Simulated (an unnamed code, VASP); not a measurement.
# ZnS in two plane-wave programs, part 2 of 2

One calculation is typed for both programs; each brings its own data sets. How far apart do they land? The cell is taken from a series of runs on this material, whose earlier steps may have relaxed, scaled, displaced or heated it; both programs get it as it stands.

VASP 6.6.1 and the unnamed code.

So far: The structure; VASP: zone-centre phonons, PBE.

**3. The unnamed code: zone-centre phonons, PBE**

Level of this step: the unnamed code beside VASP: Kohn-Sham DFT, plane waves, PBE (unnamed code).

The unnamed code runs on its PAW soft_1 files.

The same cell, functional and mesh now go to the unnamed code, which takes its cutoff from its data sets.

File input.yaml:

```yaml
crystal:
  lattice:
    - [0.0, 2.7630904627, 2.612957621]
    - [2.7630904627, 0.0, 2.612957621]
    - [2.7630904627, 2.7630904627, 0.0]
  atoms:
    - { symbol: S, position: [0.0, 0.0, 0.0] }
    - { symbol: Zn, position: [0.75, 0.75, 0.75] }
kpoints:
  mp_grid: { grid: [12, 12, 12] }
hamiltonian:
  xc: pbe
  pseudopotentials: { kind: paw, paw: { folder: soft_1 } }
scf:
  occupations: { method: fixed }
output:
  eigenvalues: true
phonons:
  method: dfpt
  dielectric: true
  rigid_motions: translations
```

Command:

```sh
dft run input.yaml --threads 4 --pin off --max-ram 10240MiB --backend cpu --events-out ev --progress --plain --runs-dir out
```

Numbers of over 12 decimals in the logs are rounded to 6 here.

Log:

```text
Engine: dft, x86_64-unknown-linux-gnu
Pseudopotentials: kind: paw
Pseudopotential: S, paw, valence charge 6, recommended cutoff 420 eV (normal), soft_1/S.paw
Pseudopotential: Zn, paw, valence charge 12, recommended cutoff 420 eV (normal), soft_1/Zn.paw
Functional definition: PBE
  parameter kappa = 0.804
  parameter beta = 0.066725
  exchange = pbe_x(kappa = kappa, mu = beta*pi^2/3)
  correlation = pbe_c(beta = beta)
Crystal: 2 atoms, lattice volume = 39.898 Å³
Basis set: ecut = 420 eV, 789 PW (Γ), exchange–correlation on 54×54×54 points (8 copies of the dense FFT grid, shifted against one another)
Bands: 13, of which v1, the nominal top of the filled ones, is band 9 counted from 1 (8 counted from 0)
Symmetry: 8 space group operations
k-points: 868 of 1728 (irreducible under 1 space group operation, time reversal used)
Non-local potential: S, projectors of the file, l = 0: 2, l = 1: 2, l = 2: 1
Non-local potential: Zn, projectors of the file, l = 0: 2, l = 1: 2, l = 2: 3, l = 3: 1
PAW form: soft (Blöchl's): semilocal exchange-correlation on the pseudo side does not see the compensation charge
PAW one-centre angular grid: S, 110 points (default); XC on 64 Gauss nodes
PAW one-centre angular grid: Zn, 590 points (default); XC on 64 Gauss nodes
Initial density: superposition of atomic densities (chi_scale 0.1, normalization cell, long waves kept (reshape's long-wave potential 0.00 eV rms))
Initial wavefunctions: pseudopotential atomic-orbital guess
Functional: x = pbe(κ = 0.804, μ = 0.219515), c = pbe(β = 0.066725)
SCF iter   1: F=—  HF=-4222.819382 eV  |F-HF|=—  |Δ(HF+E_count)|=         —  Δρ=4.13e-2  dr2=4.13e-1  ethr=3.10e-3  ⟨swp⟩=5.1  Hψ=67657  notcnv=0  defer=1698
preconditioner: auto → none  [insulator: Δε(μ)=2.138 eV  Ē_g=12.494 eV  n_scr=12 (ndim 8)  ℏωp=24.9 eV  f_vac=0.000  ε∞_Penn≈5.0]
SCF iter   2: F=—  HF=-4222.736606 eV  |F-HF|=—  |Δ(HF+E_count)|=   8.28e-2  Δρ=1.43e-2  dr2=4.57e-2  ethr=2.29e-3  ⟨swp⟩=2.0  Hψ=26932  notcnv=0  defer=1702
SCF iter   3: F=—  HF=-4222.728682 eV  |F-HF|=—  |Δ(HF+E_count)|=   7.92e-3  Δρ=1.04e-2  dr2=2.11e-2  ethr=2.54e-4  ⟨swp⟩=2.0  Hψ=19978  notcnv=0  defer=1722
SCF iter   4: F=—  HF=-4222.725324 eV  |F-HF|=—  |Δ(HF+E_count)|=   3.36e-3  Δρ=2.43e-3  dr2=1.72e-3  ethr=1.17e-4  ⟨swp⟩=2.0  Hψ=26914  notcnv=0  defer=1730
SCF iter   5: F=—  HF=-4222.725255 eV  |F-HF|=—  |Δ(HF+E_count)|=   6.91e-5  Δρ=6.27e-4  dr2=8.89e-5  ethr=9.56e-6  ⟨swp⟩=2.2  Hψ=18887  notcnv=0  defer=1735
SCF iter   6: F=—  HF=-4222.725293 eV  |F-HF|=—  |Δ(HF+E_count)|=   3.80e-5  Δρ=9.56e-5  dr2=1.67e-6  ethr=4.94e-7  ⟨swp⟩=2.7  Hψ=19837  notcnv=0  defer=990
SCF iter   7: F=—  HF=-4222.725294 eV  |F-HF|=—  |Δ(HF+E_count)|=   6.77e-7  Δρ=1.19e-5  dr2=3.70e-8  ethr=9.29e-9  ⟨swp⟩=2.0  Hψ=17606  notcnv=0
SCF iter   8: F=—  HF=-4222.725294 eV  |F-HF|=—  |Δ(HF+E_count)|=   1.03e-8  Δρ=9.18e-7  dr2=3.02e-10  ethr=2.05e-10  ⟨swp⟩=2.0  Hψ=18325  notcnv=0
SCF iter   9: F=-4222.725294 eV  HF=-4222.725294 eV  |F-HF|=4.46e-11  |Δ(HF+E_count)|=  9.46e-11  Δρ=3.18e-7  dr2=1.73e-11  ethr=1.00e-12  ⟨swp⟩=9.1  Hψ=84424  notcnv=0
SCF 1 converged in 9 iterations: F = -4222.725294 eV  dr2 = 1.73e-11
  greatest PAW one-centre occupation: 0.984 electrons in one spin orbital (limit 2), on the Zn atom at site 1 (counted from 0), in its partial waves of l = 2
NSCF: frozen V_eff on 3 k-points
DFPT response loops at Γ: preconditioner auto → none (the input reference at scf.mixing.eps_inf says where Resta's filter doesn't serve); β = 0.50; Broyden in place of MSR1
── the response to a field inside a basis, on 12×12×12 k-points: an SCF that follows is theirs, and a resumed run solves both again ──
Bands: 10, of which v1, the nominal top of the filled ones, is band 9 counted from 1 (8 counted from 0)
k-points: 468 of 1728 (irreducible under 2 space group operations, time reversal used)
Initial density: handed on by an earlier stage of this run
Initial wavefunctions: pseudopotential atomic-orbital guess (no wavefunctions were taken with the density)
Eigensolver: Dense (468 Hₖ)
SCF iter   1: F=—  HF=-4222.725780 eV  |F-HF|=—  |Δ(HF+E_count)|=         —  Δρ=3.64e-4  dr2=1.91e-5  ethr=1.00e-1
preconditioner: auto → none  [insulator: Δε(μ)=2.125 eV  Ē_g=9.804 eV  n_scr=12 (ndim 8)  ℏωp=24.9 eV  f_vac=0.026  ε∞_Penn≈7.5]
SCF iter   2: F=—  HF=-4222.725776 eV  |F-HF|=—  |Δ(HF+E_count)|=   4.62e-6  Δρ=4.08e-4  dr2=2.85e-5  ethr=1.06e-7
SCF iter   3: F=—  HF=-4222.725791 eV  |F-HF|=—  |Δ(HF+E_count)|=   1.55e-5  Δρ=3.78e-4  dr2=3.35e-5  ethr=1.06e-7
SCF iter   4: F=-4222.725774 eV  HF=-4222.725774 eV  |F-HF|=1.75e-8  |Δ(HF+E_count)|=   1.65e-5  Δρ=1.70e-5  dr2=5.79e-8  ethr=1.06e-7
SCF 1 converged in 4 iterations: F = -4222.725774 eV  dr2 = 5.79e-8
  greatest PAW one-centre occupation: 0.983 electrons in one spin orbital (limit 2), on the Zn atom at site 1 (counted from 0), in its partial waves of l = 2
DFPT response loops at Γ: mixed as the last ones told, above
SCF converged after 9 iterations
Free energy (F): -4222.725294 eV
Harris-Foulkes:  -4222.725294 eV  (|F-HF|=4.46e-11)
Internal energy: -4222.725294 eV  (E = F + TS)
E sigma→0 (E₀):  -4222.725294 eV
Fermi energy:    5.737909 eV
--- Per-component energies (eV) ---
  E_band       = 2.886133
  E_kinetic    = 252.884816
  E_local      = -2273.789738  (includes V_loc(G=0)·N_el)
  E_nonlocal   = 854.832267
  E_hartree    = 866.278000
  E_xc         = -167.223117
  E_vxc        = -133.555093  (∫ρ·V_xc dr)
  E_paw        = -2506.517712  (= ΣΔE_a)
  E_vpaw       = -430.041651  (= ΣTr[D̂ρ^β])
  E_aug_tail   = -0.000247  (compensation charges beyond the density's cutoff)
  E_ewald      = -1249.189563
  E_smearing   = -0.000000  (= −TS)
  E_closure    = 0.000000  (closes the sum)
  Σ components = -4222.725294   (vs F -4222.725294, Δ=0.00e0)
--- Band table (eV; the first three rows and the last of 868) ---
  k-point 0: bands = [... 5 lower, -0.1763, 5.5634, 5.5634, 5.7379, 7.6702, 12.0230, 12.0230, 12.0258]
  k-point 1: bands = [... 5 lower, -0.1778, 5.0275, 5.4897, 5.6281, 8.1404, 11.9198, 12.1334, 12.1701]
  k-point 2: bands = [... 5 lower, -0.1808, 3.9510, 5.2994, 5.4664, 8.7878, 11.9256, 12.3685, 12.5026]
  k-point 867: bands = [... 5 lower, 0.0140, 0.4217, 4.6327, 4.9185, 8.8637, 12.3046, 12.8238, 14.4608]
--- Phonons (Γ-DFPT): 4 representative perturbations + reference, on 868 of 1728 k-points (Σ response iterations 12) ---
  k mesh reduced under 1 symmetry operation, with k and −k counted as one. Each operation leaves every solved perturbation unchanged. A smaller set is not considered because the run solves the response to a homogeneous field
  ASR residual: 2.642e-4 → 0.000e0 eV/Å²; symmetrization residual: 7.443e-6 eV/Å²
  ASR residual per site (eV/Å²): 4.67e-5 2.64e-4
  Γ frequencies (cm⁻¹): 0.00 0.00 0.00 260.10 265.98 265.98
  ε∞ (high-frequency dielectric tensor):
        6.022924    -0.000000     0.000000
       -0.000000     6.022924     0.000000
        0.000000     0.000000     5.807705
  ε⁰ (static dielectric tensor: ions relaxed, cell fixed):
        9.454132    -0.000000     0.000000
       -0.000000     9.454132     0.000000
        0.000000     0.000000     8.906438
  ε⁰ − ε∞ (ionic part):
        3.431208     0.000000     0.000000
        0.000000     3.431208     0.000000
        0.000000     0.000000     3.098732
  softest optical mode at Γ: 260.10 cm⁻¹; the repairs (sum rule, projections) moved no ω² at Γ by more than (1.22 cm⁻¹)²
  Born effective charges Z* (e; rows j = field, columns β = displacement):
    site 0:
        -2.05763    0.00000   -0.00000
         0.00000   -2.05763   -0.00000
        -0.00000   -0.00000   -1.91219
    site 1:
         2.05763    0.00000    0.00000
         0.00000    2.05763    0.00000
         0.00000    0.00000    1.91219
  Z* charge neutrality: 4.942e-4 e pre-enforcement
  solved inside a basis spanned on kpoints, on 12×12×12 k-points, its susceptibility summed on 16×16×16: ε∞ is read to err by 1.5e-2, Z* by 1.3e-2 e (field_mesh: kpoints solves on kpoints); Z* is corrected for what the basis lacks
  optical modes at Γ without the LO–TO term, one row a degenerate level:
      ω (cm⁻¹)  modes    IR ((D/Å)²/amu)
        260.10      1             3.9215
        265.98      2             9.0814
  optical modes at Γ + LO–TO along q̂ = [1.0000, 0.0000, 0.0000]:
      ω (cm⁻¹)  modes    IR ((D/Å)²/amu)
        260.10      1             3.9215
        265.98      1             4.5407
        333.23      1             4.5407
  optical modes at Γ + LO–TO along q̂ = [0.0000, 1.0000, 0.0000]:
      ω (cm⁻¹)  modes    IR ((D/Å)²/amu)
        260.10      1             3.9215
        265.98      1             4.5407
        333.23      1             4.5407
  optical modes at Γ + LO–TO along q̂ = [0.0000, 0.0000, 1.0000]:
      ω (cm⁻¹)  modes    IR ((D/Å)²/amu)
        265.98      2             9.0814
        322.10      1             3.9215
```

Elapsed: 2.1 min, on 4 threads of Intel Xeon Platinum 8259CL at 2.50GHz (Skylake/Cascade Lake), shared host; peak memory 1.9 GiB.

The column dr2 measures how far the density is from self-consistency, as an energy; F and HF (Harris–Foulkes) agree once it is small.

**4. Differences**

Known differences besides the potentials themselves: fixed occupations in the unnamed code, narrow Gaussian smearing in VASP; VASP's response is taken on the typed mesh, the unnamed code refines its own for the field response alone; the cutoff is 420 eV in the unnamed code and 500 eV in VASP. Total energies have different zeros and are not compared.

Both answers:

```csv
quantity,unnamed code,VASP,difference
ε∞ xx,6.02,6.01,+0.18 %
ε∞ yy,6.02,6.01,+0.18 %
ε∞ zz,5.81,5.80,+0.07 %
Born charge of S1 (mean of the diagonal) (e),-2.01,-2.03,+0.02
Born charge of Zn2 (mean of the diagonal) (e),2.01,2.03,-0.02
optical mode 1 (cm⁻¹),260.1,261.5,-0.55 %
optical mode 2 to 3 (cm⁻¹),266.0,267.6,-0.61 %
```

Modes are paired by rising frequency, not by their patterns, so a pair may set unlike modes beside each other; they are those without the splitting of longitudinal modes.

**5. What came out**

```
r.m.s. difference of the optical zone-centre modes, each program's sorted by frequency (zone-centre phonons, PBE) : 1.6 cm⁻¹
difference in optical mode 2 to 3 (zone-centre phonons, PBE)                                                      : -0.6 %
```

What this shows: The r.m.s. difference of the optical zone-centre modes, each program's sorted by frequency is 1.6 cm⁻¹ (zone-centre phonons, PBE). Among the rows given in per cent, the largest difference of the zone-centre phonons, PBE pair is in optical mode 2 to 3, -0.6 %. Such differences can come from data sets, numerical settings and the points named under the comparisons, not from the functional's error against experiment.

[Lines on the potential files, build, host, timing and source positions are cut from VASP's logs without a mark.]

[Logs are printed without paths, hosts, clocks, repeated set-up lines and the standing remarks that a program may print on its own settings, such as how far it seeks lower states.]

[Hosts, paths, dates, database ids (printed as entryN), source tags and the programs' standing remarks are cut or masked in the printed files.]

[VASP runs that did not converge can be left out without a line of their own.]
